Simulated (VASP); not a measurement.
# YSe (I4/mmm) in VASP: notebook, part 2 of 2

VASP 6.6.1. The steps go on from the part before.

## 5. The runs side by side

```tsv
cell	gap on the mesh (eV)	pressure (GPa)
a = 4.158, b = 4.158, c = 4.249 Å, angles 59.3, 59.3, 61.4°, 2 atoms	none	-7.5
a = 4.174, b = 4.174, c = 4.279 Å, angles 59.2, 59.2, 61.7°, 2 atoms	none	-8.1
a = 4.190, b = 4.190, c = 4.310 Å, angles 59.0, 59.0, 61.9°, 2 atoms	none	-8.5
```

Alike in all rows: task single point; level PBEsol; potentials or basis VASP PAW PBE potentials, release 64 (Y_sv, Se); no spin polarisation; k mesh 14 × 14 × 14; cutoff (eV) 520; smearing gaussian 0.15 eV.

Caveats: the PAW data sets were made with another functional, which shifts forces and pressure a little.

Total energies depend on the potentials used, so only differences within one code and one set of settings carry meaning.

Cost: 3 timed runs behind this (PBEsol single point; inputs of 2 atoms) took 57 to 61 s of wall time each, on one MPI rank of Intel Xeon 6975P-C (Granite Rapids). Launch command: `mpirun -np 1 vasp_std > vasp.out`. The hosts were shared with other jobs.
